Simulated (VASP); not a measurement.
# Ca3V2O8 (C2/m) in VASP: single point with r2SCAN

Aim: the single point of Ca3V2O8 with r2SCAN.

Program: VASP 6.6.1. These are calculated values, not measurements. Logs are shortened: lines on timing, memory, paths and dates and some standing lists are left out, and cuts for length are marked.

### Step 1. The cell of the first run

Symmetry: C2/m, No. 12, monoclinic system. The conventional cell has a = 9.821 Å, b = 5.497 Å, c = 6.838 Å, α = 90.00°, β = 114.37°, γ = 90.00°. Within 3.0 Å of Ca (site symmetry m) lie 8 O at 2.24 to 2.85 Å. Ca (site symmetry 2/m) has 12 O at 2.42 to 3.32 Å and 6 V at 3.45 to 3.53 Å and 2 Ca at 3.64 Å within 3.7 Å. Within 2.2 Å of V (site symmetry m) lie 4 O at 1.68 to 1.73 Å. O (site symmetry 1) has 1 V at 1.71 Å within 2.3 Å. O (site symmetry m) has 1 V at 1.68 Å and 1 Ca at 2.24 Å within 2.3 Å. O (site symmetry m) has 1 V at 1.73 Å and 1 Ca at 2.36 Å within 2.4 Å.

### Step 2. Single point, r2SCAN

Input file POSCAR:

```
Ca3V2O8
1.0
    4.9073962328     -2.7485389887      0.1718608213
    4.9073962328      2.7485389887      0.1718608213
   -3.0371418319      0.0000000000      6.1260936307
Ca V O
3 2 8
Direct
    0.8237878899      0.8237878899      0.4149759510
    0.1762121101      0.1762121101      0.5850240490
    0.0000000000      0.0000000000      0.0000000000
    0.6057213088      0.6057213088      0.7921455594
    0.3942786912      0.3942786912      0.2078544406
    0.2420516581      0.7606989629      0.7053158941
    0.6822989335      0.6822989335      0.0613901528
    0.2576743772      0.2576743772      0.3054980671
    0.7606989629      0.2420516581      0.7053158941
    0.7579483419      0.2393010371      0.2946841059
    0.2393010371      0.7579483419      0.2946841059
    0.3177010665      0.3177010665      0.9386098472
    0.7423256228      0.7423256228      0.6945019329
```

Input file INCAR.step1:

```
ALGO = Normal
EDIFF = 1E-4
ENCUT = 520
GGA = PE
ISMEAR = 0
LASPH = True
LCHARG = False
LREAL = False
LWAVE = True
NBANDS = 64
NELM = 60
PREC = Accurate
SIGMA = 0.02
```

Input file INCAR.step2:

```
ALGO = Normal
EDIFF = 1E-6
ENCUT = 520
ISIF = 2
ISMEAR = 0
ISTART = 1
LASPH = True
LCHARG = False
LMIXTAU = True
LREAL = False
LWAVE = False
METAGGA = R2SCAN
NBANDS = 64
NELM = 60
PREC = Accurate
SIGMA = 0.02
```

Input file KPOINTS:

```
k-points
0
Gamma
  4 4 4
```

Potentials or basis: VASP PAW PBE potentials, release 64 (Ca_sv, V_sv, O).

Started as:

```sh
cat potpaw_PBE.64/Ca_sv/POTCAR potpaw_PBE.64/V_sv/POTCAR potpaw_PBE.64/O/POTCAR > POTCAR
cp INCAR.step1 INCAR
mpirun -np 1 vasp_std > vasp.out
cp INCAR.step2 INCAR
mpirun -np 1 vasp_std > vasp.out
```

OUTCAR:

```text
EDIFF = 1E-6
   ENCUT = 520
   ISIF = 2
   ISMEAR = 0
   ISTART = 1
   LASPH = True
   LREAL = False
   METAGGA = R2SCAN
   NELM = 60
   PREC = Accurate

 ion  position               nearest neighbor table
   1  0.824  0.824  0.415-   7 2.24  13 2.36   9 2.42   6 2.42  11 2.56  10 2.56   2 3.16
   2  0.176  0.176  0.585-  12 2.24   8 2.36  11 2.42  10 2.42   9 2.56   6 2.56   1 3.16
   3  0.000  0.000  0.000-  10 2.42  11 2.42   6 2.42   9 2.42   8 2.53  13 2.53
   4  0.606  0.606  0.792-   7 1.68   6 1.71   9 1.71  13 1.73
   5  0.394  0.394  0.208-  12 1.68  11 1.71  10 1.71   8 1.73
   6  0.242  0.761  0.705-   4 1.71   3 2.42   1 2.42   2 2.56
   7  0.682  0.682  0.061-   4 1.68   1 2.24
   8  0.258  0.258  0.305-   5 1.73   2 2.36   3 2.53
   9  0.761  0.242  0.705-   4 1.71   3 2.42   1 2.42   2 2.56
  10  0.758  0.239  0.295-   5 1.71   3 2.42   2 2.42   1 2.56
  11  0.239  0.758  0.295-   5 1.71   3 2.42   2 2.42   1 2.56
  12  0.318  0.318  0.939-   5 1.68   2 2.24
  13  0.742  0.742  0.695-   4 1.73   1 2.36   3 2.53

  LATTYP: Found a base centered monoclinic cell.
 ALAT       =     9.8208093205
 B/A-ratio  =     0.5597377770
 C/A-ratio  =     0.6962394718
 COS(beta)  =    -0.4125508218

  Lattice vectors:

 A1 = (   4.9073962328,  -2.7485389887,   0.1718608213)
 A2 = (   4.9073962328,   2.7485389887,   0.1718608213)
 A3 = (  -3.0371418319,   0.0000000000,   6.1260936307)

Analysis of symmetry for initial positions (statically):
=====================================================================
 Subroutine PRICEL returns:
 Original cell was already a primitive cell.

 Routine SETGRP: Setting up the symmetry group for a
 base centered monoclinic supercell.

 Subroutine GETGRP returns: Found  4 space group operations
 (whereof  4 operations were pure point group operations)
 out of a pool of  4 trial point group operations.

The static configuration has the point symmetry C_2h.

Analysis of symmetry for dynamics (positions and initial velocities):
=====================================================================
 Subroutine PRICEL returns:
 Original cell was already a primitive cell.

 Routine SETGRP: Setting up the symmetry group for a
 base centered monoclinic supercell.

 Subroutine GETGRP returns: Found  4 space group operations
 (whereof  4 operations were pure point group operations)
 out of a pool of  4 trial point group operations.

The dynamic configuration has the point symmetry C_2h.

 Subroutine INISYM returns: Found  4 space group operations
 (whereof  4 operations are pure point group operations),
 and found     1 'primitive' translations

----------------------------------------------------------------------------------------

                                     Primitive cell

  volume of cell :     168.1289

  direct lattice vectors                    reciprocal lattice vectors
     4.907396233 -2.748538989  0.171860821     0.100148221 -0.181914829  0.049650621
     4.907396233  2.748538989  0.171860821     0.100148221  0.181914829  0.049650621
    -3.037141832  0.000000000  6.126093631    -0.005619096  0.000000000  0.160450373

  length of vectors
     5.627303128  5.627303128  6.837635094     0.213513127  0.213513127  0.160548735

  position of ions in fractional coordinates (direct lattice)
     0.823787890  0.823787890  0.414975951
     0.176212110  0.176212110  0.585024049
     0.000000000  0.000000000  0.000000000
     0.605721309  0.605721309  0.792145559
     0.394278691  0.394278691  0.207854441
     0.242051658  0.760698963  0.705315894
     0.682298934  0.682298934  0.061390153
     0.257674377  0.257674377  0.305498067
     0.760698963  0.242051658  0.705315894
     0.757948342  0.239301037  0.294684106
     0.239301037  0.757948342  0.294684106
     0.317701066  0.317701066  0.938609847
     0.742325623  0.742325623  0.694501933

  ion indices of the primitive-cell ions
   primitive index   ion index
                 1           1
                 2           2
                 3           3
                 4           4
                 5           5
                 6           6
                 7           7
                 8           8
                 9           9
                10          10
                11          11
                12          12
                13          13

----------------------------------------------------------------------------------------

 KPOINTS: k-points

Automatic generation of k-mesh.
 Grid dimensions read from file:
 generate k-points for:    4    4    4

 Generating k-lattice:

  Cartesian coordinates                     Fractional coordinates (reciprocal lattice)
     0.025037055 -0.045478707  0.012412655     0.250000000 -0.000000000  0.000000000
     0.025037055  0.045478707  0.012412655    -0.000000000  0.250000000  0.000000000
    -0.001404774  0.000000000  0.040112593    -0.000000000 -0.000000000  0.250000000

  Length of vectors
     0.053378282  0.053378282  0.040137184

  Shift w.r.t. Gamma in fractional coordinates (k-lattice)
     0.000000000  0.000000000  0.000000000

 Subroutine IBZKPT returns following result:
 ===========================================

 Found     24 irreducible k-points:

 Following reciprocal coordinates:
            Coordinates               Weight
  0.000000  0.000000  0.000000      1.000000
  0.250000 -0.000000  0.000000      4.000000
  0.500000 -0.000000  0.000000      2.000000
  0.250000  0.250000  0.000000      2.000000
  0.500000  0.250000 -0.000000      4.000000
 -0.250000  0.250000  0.000000      2.000000
[... 16 lines left out ...]
 -0.250000  0.250000  0.500000      2.000000
  0.500000  0.500000  0.500000      1.000000
   k-points           NKPTS =     24   k-points in BZ     NKDIM =     24   number of bands    NBANDS=     64
   number of dos      NEDOS =    301   number of ions     NIONS =     13
   total plane-waves  NPLWV =  95256
   dimension x,y,z NGX =    42 NGY =   42 NGZ =   54
   dimension x,y,z NGXF=    84 NGYF=   84 NGZF=  108
   ions per type =               3   2   8
   NGX,Y,Z   is equivalent  to a cutoff of  12.41, 12.41, 13.13 a.u.
   NGXF,Y,Z  is equivalent  to a cutoff of  24.82, 24.82, 26.26 a.u.
 SYSTEM =  unknown system
   PREC   = accura    normal or accurate (medium, high low for compatibility)
   ISTART =      1    job   : 0-new  1-cont  2-samecut
   ICHARG =      0    charge: 1-file 2-atom 10-const
   ISPIN  =      1    spin polarized calculation?
   LNONCOLLINEAR =      F non collinear calculations
   LSORBIT =      F    spin-orbit coupling
   LASPH  =      T    aspherical Exc in radial PAW
   ENCUT  =  520.0 eV  38.22 Ry    6.18 a.u.  10.46 10.46 12.71*2*pi/ulx,y,z
   NELM   =     60;   NELMIN=  2; NELMDL=  0     # of ELM steps
   EDIFF  = 0.1E-05   stopping-criterion for ELM
   LREAL  =      F    real-space projection
   EDIFFG = 0.1E-04   stopping-criterion for IOM
   NSW    =      0    number of steps for IOM
   IBRION =     -1    ionic relax: 0-MD 1-quasi-New 2-CG
   NFREE  =      0    steps in history (QN), initial steepest desc. (CG)
   ISIF   =      2    stress and relaxation
   ISYM   =      2    0-nonsym 1-usesym 2-fastsym
   POTIM  = 0.5000    time-step for ionic-motion
   TEBEG  =    0.0;   TEEND  =   0.0 temperature during run
   PSTRESS=    0.0 pullay stress
   NELECT =     104.0000    total number of electrons
   NUPDOWN=      -1.0000    fix difference up-down
   EMIN   =  10.00;   EMAX   =-10.00  energy-range for DOS
   EFERMI =   0.00;   METHOD = LEGACY
   ISMEAR =     0;   SIGMA  =   0.02  broadening in eV -4-tet -1-fermi 0-gaus
   EFERMI_NEDOS =   21; number of points for ismear=-14 and -15
   IALGO  =     38    algorithm
   IMIX   =      4    mixing-type and parameters
     AMIX     =   0.40;   BMIX     =  1.00
     AMIX_MAG =   1.60;   BMIX_MAG =  1.00
  volume/ion in A,a.u.               =      12.93        87.28
  Fermi-wavevector in a.u.,A,eV,Ry     =   1.394885  2.635951 26.472926  1.945705
  Thomas-Fermi vector in A             =   2.518391
   LORBIT       =      0    0 simple, 1 ext, 2 COOP (PROOUT), +10 PAW based schemes
   METAGGA = R2SCAN    functional components
   LHFCALC =     F    Hartree Fock is set to
   AEXX    =    0.0000 exact exchange contribution
   IVDW    =     0    specifies the selected vdW correction
   LEPSILON=     F    determine dielectric tensor
   LRPA    =     F    only Hartree local field effects (RPA)
 non-spin polarized calculation
 Gauss-broadening in eV      SIGMA  =   0.02
  energy-cutoff  :      520.00
  volume of cell :      168.13
 maximum number of plane-waves:      4552
 NGX is ok and might be reduce to    42
   NGX = 21   NGY = 21   NGZ = 25

 number of electron     103.9999999 magnetization

 Free energy of the ion-electron system (eV)
  ---------------------------------------------------
  ext. energy  EPLUGINS =         0.00000000
  ---------------------------------------------------
  free energy    TOTEN  =      -137.15726628 eV

  energy without entropy =     -137.15726628  energy(sigma->0) =     -137.15726628

 E-fermi :   1.9689     XC(G=0): -10.9807

 val. band max:        1.7107847244   @ k =   0.0000   0.0000   0.5000
 cond. band min:       5.5996426909   @ k =   0.5000  -0.0000   0.0000
 fundamental gap:      3.8888579665
 Fermi energy:         1.9689380107

 k-point     1 :       0.0000    0.0000    0.0000
  band No.  band energies     occupation
      1     -64.1980      2.00000
      2     -64.1975      2.00000
      3     -37.7253      2.00000
      4     -37.6711      2.00000
      5     -37.6217      2.00000
      6     -37.0787      2.00000
[... 56 lines left out ...]
     63       7.9573      0.00000
     64       9.0129      0.00000

 k-point     2 :       0.2500   -0.0000    0.0000
  band No.  band energies     occupation
      1     -64.1980      2.00000
      2     -64.1975      2.00000
      3     -37.7257      2.00000
      4     -37.6676      2.00000
      5     -37.6260      2.00000
      6     -37.0786      2.00000
[... 1530 lines left out ...]
     63       8.7758      0.00000
     64       8.9224      0.00000

------------------------ aborting loop because EDIFF is reached ----------------------------------------

  FORCE on cell =-STRESS in cart. coord.  units (eV):
  Direction    XX          YY          ZZ          XY          YZ          ZX
  --------------------------------------------------------------------------------------
  -------------------------------------------------------------------------------------
  Total        1.0984925      1.1482686      1.9030119      0.0000000      0.0000000     -0.1091547
  in kB       10.4680407     10.9423797     18.1346760      0.0000000      0.0000000     -1.0401850
  external PRESSURE =      13.1816988 kB  Pullay stress =       0.0000000 kB

 VOLUME and BASIS-vectors are now :
 -----------------------------------------------------------------------------
  energy-cutoff  :      520.00
  volume of cell :      168.13
      direct lattice vectors                 reciprocal lattice vectors
     4.907396233 -2.748538989  0.171860821     0.100148221 -0.181914829  0.049650621
     4.907396233  2.748538989  0.171860821     0.100148221  0.181914829  0.049650621
    -3.037141832  0.000000000  6.126093631    -0.005619096  0.000000000  0.160450373

 POSITION                                       TOTAL-FORCE (eV/Angst)
 -----------------------------------------------------------------------------------
      6.82497      0.00000      2.82534        -0.014303      0.000000      0.012873
     -0.04732      0.00000      3.64448         0.014303      0.000000     -0.012873
      0.00000      0.00000      0.00000         0.000000      0.000000      0.000000
      3.53917      0.00000      5.06096         0.019375      0.000000     -0.102081
      3.23848      0.00000      1.40886        -0.019375      0.000000      0.102081
      2.77875      1.42552      4.49316        -0.077696      0.122902     -0.066742
      6.51017      0.00000      0.61060        -0.019413      0.000000      0.211243
      1.60118      0.00000      1.96008        -0.129610      0.000000      0.041446
      2.77875     -1.42552      4.49316        -0.077696     -0.122902     -0.066742
      3.99890     -1.42552      1.97665         0.077696     -0.122902      0.066742
      3.99890      1.42552      1.97665         0.077696      0.122902      0.066742
      0.26748      0.00000      5.85921         0.019413      0.000000     -0.211243
      5.17647      0.00000      4.50974         0.129610      0.000000     -0.041446
 -----------------------------------------------------------------------------------
    total drift:                               -0.000000     -0.000000      0.000000

  FREE ENERGIE OF THE ION-ELECTRON SYSTEM (eV)
  ---------------------------------------------------
  free  energy   TOTEN  =      -137.1572662814 eV

  energy  without entropy=     -137.1572662814  energy(sigma->0) =     -137.15726628
```

It took 20 min on 1 thread of Intel Xeon Platinum 8259CL at 2.50GHz (Skylake/Cascade Lake), shared host; peak memory 0.46 GiB.

Results:

```yaml
Free_energy: -137.1573 eV
Pressure: 1.3 GPa
Largest_force: 0.212 eV/Å
Band_gap_on_the_k_mesh: 3.89 eV (least direct gap 4.03 eV)
```

Forces in eV/Å, atoms in the order of the input:
```
Ca  -0.014  0.000  0.013
Ca   0.014  0.000 -0.013
Ca   0.000  0.000  0.000
V    0.019  0.000 -0.102
V   -0.019  0.000  0.102
O   -0.078  0.123 -0.067
O   -0.019  0.000  0.211
O   -0.130  0.000  0.041
O   -0.078 -0.123 -0.067
O    0.078 -0.123  0.067
O    0.078  0.123  0.067
O    0.019  0.000 -0.211
O    0.130  0.000 -0.041
```

Levels at points of the mesh, in eV from the valence-band top:
| k point | band 50 | band 51 | band 52 | band 53 | band 54 | band 55 |
| --- | --- | --- | --- | --- | --- | --- |
| (0.00, 0.00, 0.00) | -0.37 | -0.30 | -0.13 | 4.11 | 4.13 | 4.22 |
| (0.50, 0.00, 0.00) | -0.60 | -0.35 | -0.26 | 3.89 | 4.39 | 4.40 |
| (0.50, 0.50, 0.00) | -0.60 | -0.32 | -0.09 | 4.18 | 4.21 | 4.39 |
| (0.00, 0.00, 0.50) | -0.19 | -0.16 | 0.00 | 4.07 | 4.21 | 4.25 |
| (0.50, 0.00, 0.50) | -0.46 | -0.20 | -0.15 | 4.18 | 4.18 | 4.38 |
| (0.50, 0.50, 0.50) | -0.48 | -0.40 | -0.06 | 3.97 | 4.40 | 4.40 |

Caveat: the PAW data sets were made with another functional, which shifts forces and pressure a little.
